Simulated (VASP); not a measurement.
# BN, change of the density on joining parts: which settings are enough?

BN, F-43m (no. 216), 2 atoms in the cell. LDA, change of the density when parts are joined; PAW potentials N, B (LDA set). VASP 6.6.1.

Wanted: electrons moved within 0.01 per cell; change half way within 0.002 e/Å³.

Parts: the N atoms and the rest.

The series start from Cutoff ENCUT (eV): 500; k mesh: 10 × 10 × 10; PREC: Accurate. Each series keeps the choices made before it, and each single choice may use up half of a tolerance. Times cover all steps of a run.

## Cutoff ENCUT (eV)

| Cutoff ENCUT (eV) | Electrons moved (per cell) | Change half way, largest deviation (e/Å³) | Time (s) |
|---|---|---|---|
| 300 | 0.564 | 0.0066 | 2.9 |
| 400 | 0.561 | 0.0032 | 4.9 |
| 500 | 0.561 | 0.0036 | 5.4 |
| 700 (reference) | 0.561 | 0.0000 | 6.6 |

Chosen: 700; the next looser run is off by more than half of the tolerance, so convergence isn't shown beyond this value.

## k mesh

| k mesh | Electrons moved (per cell) | Change half way, largest deviation (e/Å³) | Time (s) |
|---|---|---|---|
| 5 × 5 × 5 | 0.568 | 0.0040 | 3.9 |
| 7 × 7 × 7 | 0.565 | 0.0018 | 5.0 |
| 10 × 10 × 10 | 0.561 | 0.0012 | 6.6 |
| 13 × 13 × 13 (reference) | 0.562 | 0.0000 | 8.7 |

Chosen: 13 × 13 × 13; the next looser run is off by more than half of the tolerance, so convergence isn't shown beyond this value.

## PREC

| PREC | Electrons moved (per cell) | Change half way, largest deviation (e/Å³) | Time (s) |
|---|---|---|---|
| Accurate | 0.562 | 0.0000 | 8.7 |
| Normal | 0.562 | 0.0000 | 7.9 |
| Single | 0.562 | 0.0000 | 8.3 |

Chosen: Accurate; no other choice that stays within half of the tolerance saves 30 % of the time.

The chosen settings are those of the reference run.

Values of the reference run: Change half way: 0.4031, -0.05449, -0.0052 e/Å³.

## The input

INCAR.step1:
```
SYSTEM = BN
  PREC = Accurate
  ENCUT = 700
  EDIFF = 1E-6
  ISMEAR = 0
  SIGMA = 0.02
  LASPH = .True.
  LREAL = .False.
  ALGO = Normal
  NELM = 120
  LWAVE = .False.
  LCHARG = .True.
  NBANDS = 11
  KPAR = 2
  GGA = CA
```

INCAR.step2, as INCAR.step1 but for:
```
- SIGMA = 0.02
- NBANDS = 11
+ SIGMA = 0.05
```

KPOINTS:
```
Automatic mesh
0
Gamma
  13 13 13
  0 0 0
```

POSCAR.step1:
```
BN
1.0
    0.0000000000      1.8130010000      1.8130010000
    1.8130010000      0.0000000000      1.8130010000
    1.8130010000      1.8130010000      0.0000000000
N B
1 1
Direct
    0.2500000000      0.2500000000      0.2500000000
    0.0000000000      0.0000000000      0.0000000000
```

POSCAR.step2:
```
N
1.0
    0.0000000000      1.8130010000      1.8130010000
    1.8130010000      0.0000000000      1.8130010000
    1.8130010000      1.8130010000      0.0000000000
N
1
Direct
    0.2500000000      0.2500000000      0.2500000000
```

POSCAR.step3:
```
B
1.0
    0.0000000000      1.8130010000      1.8130010000
    1.8130010000      0.0000000000      1.8130010000
    1.8130010000      1.8130010000      0.0000000000
B
1
Direct
    0.0000000000      0.0000000000      0.0000000000
```

Commands (each step's output is kept before the next begins):
```
cat potpaw_LDA.64/N/POTCAR potpaw_LDA.64/B/POTCAR > POTCAR
cp INCAR.step1 INCAR
cp POSCAR.step1 POSCAR
mpirun -np 2 vasp_std > vasp.out
cat potpaw_LDA.64/N/POTCAR > POTCAR
rm WAVECAR CHGCAR CHG
cp INCAR.step2 INCAR
cp POSCAR.step2 POSCAR
mpirun -np 2 vasp_std > vasp.out
cat potpaw_LDA.64/B/POTCAR > POTCAR
rm WAVECAR CHGCAR CHG
cp POSCAR.step3 POSCAR
mpirun -np 2 vasp_std > vasp.out
```

Limits: the parts are computed at the places that they have in the crystal, without relaxing.

The chosen input took VASP 6.6.1 8.7 s on 2 cores (Intel Xeon Platinum 8488C (Sapphire Rapids)), a shared host.

## An input that fails: ENCUT = 300 for the parts alone (steps 2 and 3), whose density grids then differ from the whole's

It ends without the result that was asked for.

Changes against the starting input:
```
(steps 2 and 3)
- ENCUT = 500
+ ENCUT = 300
```
